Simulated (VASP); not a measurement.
# Ta2O5 (C2/c) in VASP: single point with PBEsol

Aim: the single point of Ta2O5 with PBEsol.

Everything below comes from runs of VASP 6.6.1. Logs are shortened: lines on timing, memory, paths and dates and some standing lists are left out, and cuts for length are marked.

## (1) The cell of the first run

It takes space group C2/c (No. 15, monoclinic). Conventional cell: a = 12.652 Å, b = 4.773 Å, c = 5.422 Å, α = 90.00°, β = 105.93°, γ = 90.00°. Ta (site symmetry 1) has 6 O at 1.84 to 2.12 Å within 2.4 Å. Within 2.5 Å of O (site symmetry 2) lie 2 Ta at 1.90 Å. O (site symmetry 1) has 2 Ta at 1.84 to 1.97 Å within 2.4 Å. Within 3.0 Å of O (site symmetry 1) lie 3 Ta at 1.97 to 2.12 Å and 12 O at 2.59 to 2.98 Å.

## (2) Single point, PBEsol (11.25 Å³/atom)

Input file INCAR:

```
  PREC = Accurate
  ENCUT = 700
  EDIFF = 1E-6
  ISMEAR = 0
  SIGMA = 0.02
  LREAL = False
  LASPH = True
  NELM = 120
  ALGO = Normal
  ISIF = 2
  LWAVE = False
  LCHARG = False
  GGA = PS
  NBANDS = 69
  GGA_COMPAT = False
```

Input file KPOINTS:

```
Automatic mesh
0
Gamma
  6 6 4
```

Input file POSCAR:

```
Ta2O5
1.0
    6.3255156792     -2.3866959599     -0.0850185960
    6.3255156792      2.3866959599     -0.0850185960
   -1.4183927726      0.0000000000      5.2335359777
Ta O
4 10
Direct
    0.8949244634      0.3810894127      0.2554024464
    0.6189105873      0.1050755366      0.2445975536
    0.1050755366      0.6189105873      0.7445975536
    0.3810894127      0.8949244634      0.7554024464
    0.9191406623      0.0808593377      0.2500000000
    0.0808593377      0.9191406623      0.7500000000
    0.3321778257      0.4574538916      1.0485823538
    0.5425461084      0.6678221743      0.4514176462
    0.6678221743      0.5425461084     -0.0485823538
    0.4574538916      0.3321778257      0.5485823538
    0.8714403101      0.7161663885      0.3714550163
    0.2838336115      0.1285596899      0.1285449837
    0.1285596899      0.2838336115      0.6285449837
    0.7161663885      0.8714403101      0.8714550163
```

Potentials or basis: VASP PAW PBE potentials, release 64 (Ta_sv_GW, O).

Started as:

```
$ cat potpaw_PBE.64/Ta_sv_GW/POTCAR potpaw_PBE.64/O/POTCAR > POTCAR
$ mpirun -np 1 vasp_std > vasp.out
```

OUTCAR:

```text
PREC = Accurate
   ENCUT = 700
   EDIFF = 1E-6
   ISMEAR = 0
   LREAL = False
   LASPH = True
   NELM = 120
   ISIF = 2
   GGA = PS

 ion  position               nearest neighbor table
   1  0.895  0.381  0.255-   9 1.84   5 1.90   8 1.97  12 1.97  11 2.08  13 2.12
   2  0.619  0.105  0.245-  10 1.84   5 1.90   7 1.97  11 1.97  12 2.08  14 2.12
   3  0.105  0.619  0.745-   7 1.84   6 1.90  10 1.97  14 1.97  13 2.08  11 2.12
   4  0.381  0.895  0.755-   8 1.84   6 1.90   9 1.97  13 1.97  14 2.08  12 2.12
   5  0.919  0.081  0.250-   1 1.90   2 1.90
   6  0.081  0.919  0.750-   3 1.90   4 1.90
   7  0.332  0.457  0.049-   3 1.84   2 1.97
   8  0.543  0.668  0.451-   4 1.84   1 1.97
   9  0.668  0.543  0.951-   1 1.84   4 1.97
  10  0.457  0.332  0.549-   2 1.84   3 1.97
  11  0.871  0.716  0.371-   2 1.97   1 2.08   3 2.12
  12  0.284  0.129  0.129-   1 1.97   2 2.08   4 2.12
  13  0.129  0.284  0.629-   4 1.97   3 2.08   1 2.12
  14  0.716  0.871  0.871-   3 1.97   4 2.08   2 2.12

  LATTYP: Found a base centered monoclinic cell.
 ALAT       =    12.6521740060
 B/A-ratio  =     0.3772783964
 C/A-ratio  =     0.4285695759
 COS(beta)  =    -0.2745310960

  Lattice vectors:

 A1 = (   6.3255156792,  -2.3866959599,  -0.0850185960)
 A2 = (   6.3255156792,   2.3866959599,  -0.0850185960)
 A3 = (  -1.4183927726,   0.0000000000,   5.2335359777)

Analysis of symmetry for initial positions (statically):
=====================================================================
 Subroutine PRICEL returns:
 Original cell was already a primitive cell.

 Routine SETGRP: Setting up the symmetry group for a
 base centered monoclinic supercell.

 Subroutine GETGRP returns: Found  4 space group operations
 (whereof  2 operations were pure point group operations)
 out of a pool of  4 trial point group operations.

The static configuration has the point symmetry S_2 .
 The point group associated with its full space group is C_2h.

Analysis of symmetry for dynamics (positions and initial velocities):
=====================================================================
 Subroutine PRICEL returns:
 Original cell was already a primitive cell.

 Routine SETGRP: Setting up the symmetry group for a
 base centered monoclinic supercell.

 Subroutine GETGRP returns: Found  4 space group operations
 (whereof  2 operations were pure point group operations)
 out of a pool of  4 trial point group operations.

The dynamic configuration has the point symmetry S_2 .
 The point group associated with its full space group is C_2h.

 Subroutine INISYM returns: Found  4 space group operations
 (whereof  2 operations are pure point group operations),
 and found     1 'primitive' translations

----------------------------------------------------------------------------------------

                                     Primitive cell

  volume of cell :     157.4466

  direct lattice vectors                    reciprocal lattice vectors
     6.325515679 -2.386695960 -0.085018596     0.079333926 -0.209494635  0.021501078
     6.325515679  2.386695960 -0.085018596     0.079333926  0.209494635  0.021501078
    -1.418392773  0.000000000  5.233535978     0.002577553  0.000000000  0.191773972

  length of vectors
     6.761338209  6.761338209  5.422336847     0.225042597  0.225042597  0.191791293

  position of ions in fractional coordinates (direct lattice)
     0.894924463  0.381089413  0.255402446
     0.618910587  0.105075537  0.244597554
     0.105075537  0.618910587  0.744597554
     0.381089413  0.894924463  0.755402446
     0.919140662  0.080859338  0.250000000
     0.080859338  0.919140662  0.750000000
     0.332177826  0.457453892  0.048582354
     0.542546108  0.667822174  0.451417646
     0.667822174  0.542546108  0.951417646
     0.457453892  0.332177826  0.548582354
     0.871440310  0.716166388  0.371455016
     0.283833612  0.128559690  0.128544984
     0.128559690  0.283833612  0.628544984
     0.716166388  0.871440310  0.871455016

  ion indices of the primitive-cell ions
   primitive index   ion index
                 1           1
                 2           2
                 3           3
                 4           4
                 5           5
                 6           6
                 7           7
                 8           8
                 9           9
                10          10
                11          11
                12          12
                13          13
                14          14

----------------------------------------------------------------------------------------

 KPOINTS: Automatic mesh

Automatic generation of k-mesh.
 Grid dimensions read from file:
 generate k-points for:    6    6    4

 Generating k-lattice:

  Cartesian coordinates                     Fractional coordinates (reciprocal lattice)
     0.013222321 -0.034915773  0.003583513     0.166666667 -0.000000000  0.000000000
     0.013222321  0.034915773  0.003583513    -0.000000000  0.166666667  0.000000000
     0.000644388  0.000000000  0.047943493     0.000000000  0.000000000  0.250000000

  Length of vectors
     0.037507099  0.037507099  0.047947823

  Shift w.r.t. Gamma in fractional coordinates (k-lattice)
     0.000000000  0.000000000  0.000000000

 Subroutine IBZKPT returns following result:
 ===========================================

 Found     47 irreducible k-points:

 Following reciprocal coordinates:
            Coordinates               Weight
  0.000000  0.000000  0.000000      1.000000
  0.166667 -0.000000  0.000000      4.000000
  0.333333 -0.000000 -0.000000      4.000000
  0.500000 -0.000000  0.000000      2.000000
  0.166667  0.166667  0.000000      2.000000
  0.333333  0.166667  0.000000      4.000000
[... 16 lines left out ...]
 -0.333333  0.166667  0.250000      4.000000
 -0.166667  0.166667  0.250000      4.000000
 [... further k-points ...]
   k-points           NKPTS =     47   k-points in BZ     NKDIM =     47   number of bands    NBANDS=     69
   number of dos      NEDOS =    301   number of ions     NIONS =     14
   total plane-waves  NPLWV = 172800
   dimension x,y,z NGX =    60 NGY =   60 NGZ =   48
   dimension x,y,z NGXF=   120 NGYF=  120 NGZF=   96
   ions per type =               4  10
   NGX,Y,Z   is equivalent  to a cutoff of  14.75, 14.75, 14.72 a.u.
   NGXF,Y,Z  is equivalent  to a cutoff of  29.51, 29.51, 29.43 a.u.
 SYSTEM =  unknown system
   PREC   = accura    normal or accurate (medium, high low for compatibility)
   ISTART =      0    job   : 0-new  1-cont  2-samecut
   ICHARG =      2    charge: 1-file 2-atom 10-const
   ISPIN  =      1    spin polarized calculation?
   LNONCOLLINEAR =      F non collinear calculations
   LSORBIT =      F    spin-orbit coupling
   LASPH  =      T    aspherical Exc in radial PAW
   ENCUT  =  700.0 eV  51.45 Ry    7.17 a.u.  14.59 14.59 11.70*2*pi/ulx,y,z
   NELM   =    120;   NELMIN=  2; NELMDL= -5     # of ELM steps
   EDIFF  = 0.1E-05   stopping-criterion for ELM
   LREAL  =      F    real-space projection
[... 7 lines left out ...]
   TEBEG  =    0.0;   TEEND  =   0.0 temperature during run
   PSTRESS=    0.0 pullay stress
   NELECT =     112.0000    total number of electrons
   NUPDOWN=      -1.0000    fix difference up-down
   EMIN   =  10.00;   EMAX   =-10.00  energy-range for DOS
   EFERMI =   0.00;   METHOD = LEGACY
   ISMEAR =     0;   SIGMA  =   0.02  broadening in eV -4-tet -1-fermi 0-gaus
   EFERMI_NEDOS =   21; number of points for ismear=-14 and -15
   IALGO  =     38    algorithm
   IMIX   =      4    mixing-type and parameters
     AMIX     =   0.40;   BMIX     =  1.00
     AMIX_MAG =   1.60;   BMIX_MAG =  1.00
  volume/ion in A,a.u.               =      11.25        75.89
  Fermi-wavevector in a.u.,A,eV,Ry     =   1.461402  2.761649 29.057908  2.135696
  Thomas-Fermi vector in A             =   2.577738
   LORBIT       =      0    0 simple, 1 ext, 2 COOP (PROOUT), +10 PAW based schemes
   GGA     = PS    functional components
   LHFCALC =     F    Hartree Fock is set to
   AEXX    =    0.0000 exact exchange contribution
   IVDW    =     0    specifies the selected vdW correction
   LEPSILON=     F    determine dielectric tensor
   LRPA    =     F    only Hartree local field effects (RPA)
 non-spin polarized calculation
 Gauss-broadening in eV      SIGMA  =   0.02
  energy-cutoff  :      700.00
  volume of cell :      157.45
 maximum number of plane-waves:      6650
 NGX is ok and might be reduce to    60
   NGX = 29   NGY = 29   NGZ = 23

 number of electron     111.9999994 magnetization

 Free energy of the ion-electron system (eV)
  ---------------------------------------------------
  ext. energy  EPLUGINS =         0.00000000
  ---------------------------------------------------
  free energy    TOTEN  =      -152.51011255 eV

  energy without entropy =     -152.51011255  energy(sigma->0) =     -152.51011255

 E-fermi :   4.5555     XC(G=0): -11.8212

 val. band max:        4.4320049389   @ k =   0.0000   0.0000   0.0000
 cond. band min:       7.8075286566   @ k =   0.5000  -0.0000   0.0000
 fundamental gap:      3.3755237178
 Fermi energy:         4.5554747653

 k-point     1 :       0.0000    0.0000    0.0000
  band No.  band energies     occupation
      1     -62.6940      2.00000
      2     -62.6853      2.00000
      3     -62.6842      2.00000
      4     -62.6841      2.00000
      5     -29.4556      2.00000
      6     -29.4530      2.00000
[... 60 lines left out ...]
     67      10.8574      0.00000
     68      11.5365      0.00000
[... 1631 lines left out ...]
     67      10.6978      0.00000
     68      10.8385      0.00000

 [... further k-points ...]

 [bands above 68 left out]

------------------------ aborting loop because EDIFF is reached ----------------------------------------

  FORCE on cell =-STRESS in cart. coord.  units (eV):
  Direction    XX          YY          ZZ          XY          YZ          ZX
  --------------------------------------------------------------------------------------
  -------------------------------------------------------------------------------------
  Total        8.1948207      8.1623196      8.3696729      0.0000000      0.0000000     -0.1138382
  in kB       83.3905181     83.0597870     85.1698148      0.0000000      0.0000000     -1.1584183
  external PRESSURE =      83.8733733 kB  Pullay stress =       0.0000000 kB

 VOLUME and BASIS-vectors are now :
 -----------------------------------------------------------------------------
  energy-cutoff  :      700.00
  volume of cell :      157.45
      direct lattice vectors                 reciprocal lattice vectors
     6.325515679 -2.386695960 -0.085018596     0.079333926 -0.209494635  0.021501078
     6.325515679  2.386695960 -0.085018596     0.079333926  0.209494635  0.021501078
    -1.418392773  0.000000000  5.233535978     0.002577553  0.000000000  0.191773972

 POSITION                                       TOTAL-FORCE (eV/Angst)
 -----------------------------------------------------------------------------------
      7.70918     -1.22637      1.22817         0.043706     -0.041873      0.083172
      4.23265     -1.22637      1.21856        -0.043706     -0.041873     -0.083172
      3.52345      1.22637      3.83533        -0.043706      0.041873     -0.083172
      6.99999      1.22637      3.84494         0.043706      0.041873      0.083172
      5.97092     -2.00072      1.22337         0.000000     -0.040168      0.000000
      5.26172      2.00072      3.84013         0.000000      0.040168     -0.000000
      4.92592      0.29900      0.18712         0.003615     -0.044616      0.082725
      7.01592      0.29900      2.25961        -0.003615     -0.044616     -0.082725
      6.30672     -0.29900      4.87637        -0.003615      0.044616     -0.082725
      4.21672     -0.29900      2.80389         0.003615      0.044616      0.082725
      9.51556     -0.37059      1.80905        -0.013199     -0.017347      0.007370
      2.42627     -0.37059      0.63768         0.013199     -0.017347     -0.007370
      1.71708      0.37059      3.25445         0.013199      0.017347     -0.007370
      8.80637      0.37059      4.42582        -0.013199      0.017347      0.007370
 -----------------------------------------------------------------------------------
    total drift:                                0.000000      0.000000      0.000000

  FREE ENERGIE OF THE ION-ELECTRON SYSTEM (eV)
  ---------------------------------------------------
  free  energy   TOTEN  =      -152.5101125486 eV

  energy  without entropy=     -152.5101125486  energy(sigma->0) =     -152.51011255
```

Run time: 14 min. Hardware: 1 thread of Intel Xeon Platinum 8488C (Sapphire Rapids), shared host; peak memory 0.81 GiB.

What came out:

```
Free energy            : -152.5101 eV
Pressure               : 8.4 GPa
Largest force          : 0.103 eV/Å
Band gap on the k mesh : 3.38 eV (least direct gap 3.51 eV)
```

Forces on the atoms (eV/Å):
```
Ta   0.044 -0.042  0.083
Ta  -0.044 -0.042 -0.083
Ta  -0.044  0.042 -0.083
Ta   0.044  0.042  0.083
O    0.000 -0.040  0.000
O    0.000  0.040  0.000
O    0.004 -0.045  0.083
O   -0.004 -0.045 -0.083
O   -0.004  0.045 -0.083
O    0.004  0.045  0.083
O   -0.013 -0.017  0.007
O    0.013 -0.017 -0.007
O    0.013  0.017 -0.007
O   -0.013  0.017  0.007
```

Levels at points of the mesh, in eV from the valence-band top:
| k point | band 53 | band 54 | band 55 | band 56 | band 57 | band 58 | band 59 | band 60 |
| --- | --- | --- | --- | --- | --- | --- | --- | --- |
| (0.00, 0.00, 0.00) | -0.43 | -0.38 | -0.33 | 0.00 | 3.65 | 3.96 | 4.28 | 4.40 |
| (0.50, 0.00, 0.00) | -0.42 | -0.42 | -0.20 | -0.19 | 3.38 | 3.98 | 4.09 | 4.14 |
| (0.50, 0.50, 0.00) | -0.38 | -0.28 | -0.16 | -0.05 | 3.65 | 3.66 | 3.72 | 4.20 |
| (0.00, 0.00, 0.50) | -0.42 | -0.42 | -0.31 | -0.31 | 4.03 | 4.03 | 4.45 | 4.45 |
| (0.50, 0.00, 0.50) | -0.86 | -0.62 | -0.48 | -0.45 | 3.64 | 3.93 | 4.25 | 4.46 |
| (0.50, 0.50, 0.50) | -0.37 | -0.37 | -0.17 | -0.17 | 3.64 | 3.64 | 4.75 | 4.75 |

Caveat: the cell stands under pressure; the PAW data sets were made with another functional, which shifts forces and pressure a little; spin-orbit coupling is left out, which moves the levels of the heavy elements. A k mesh can miss the band edges.
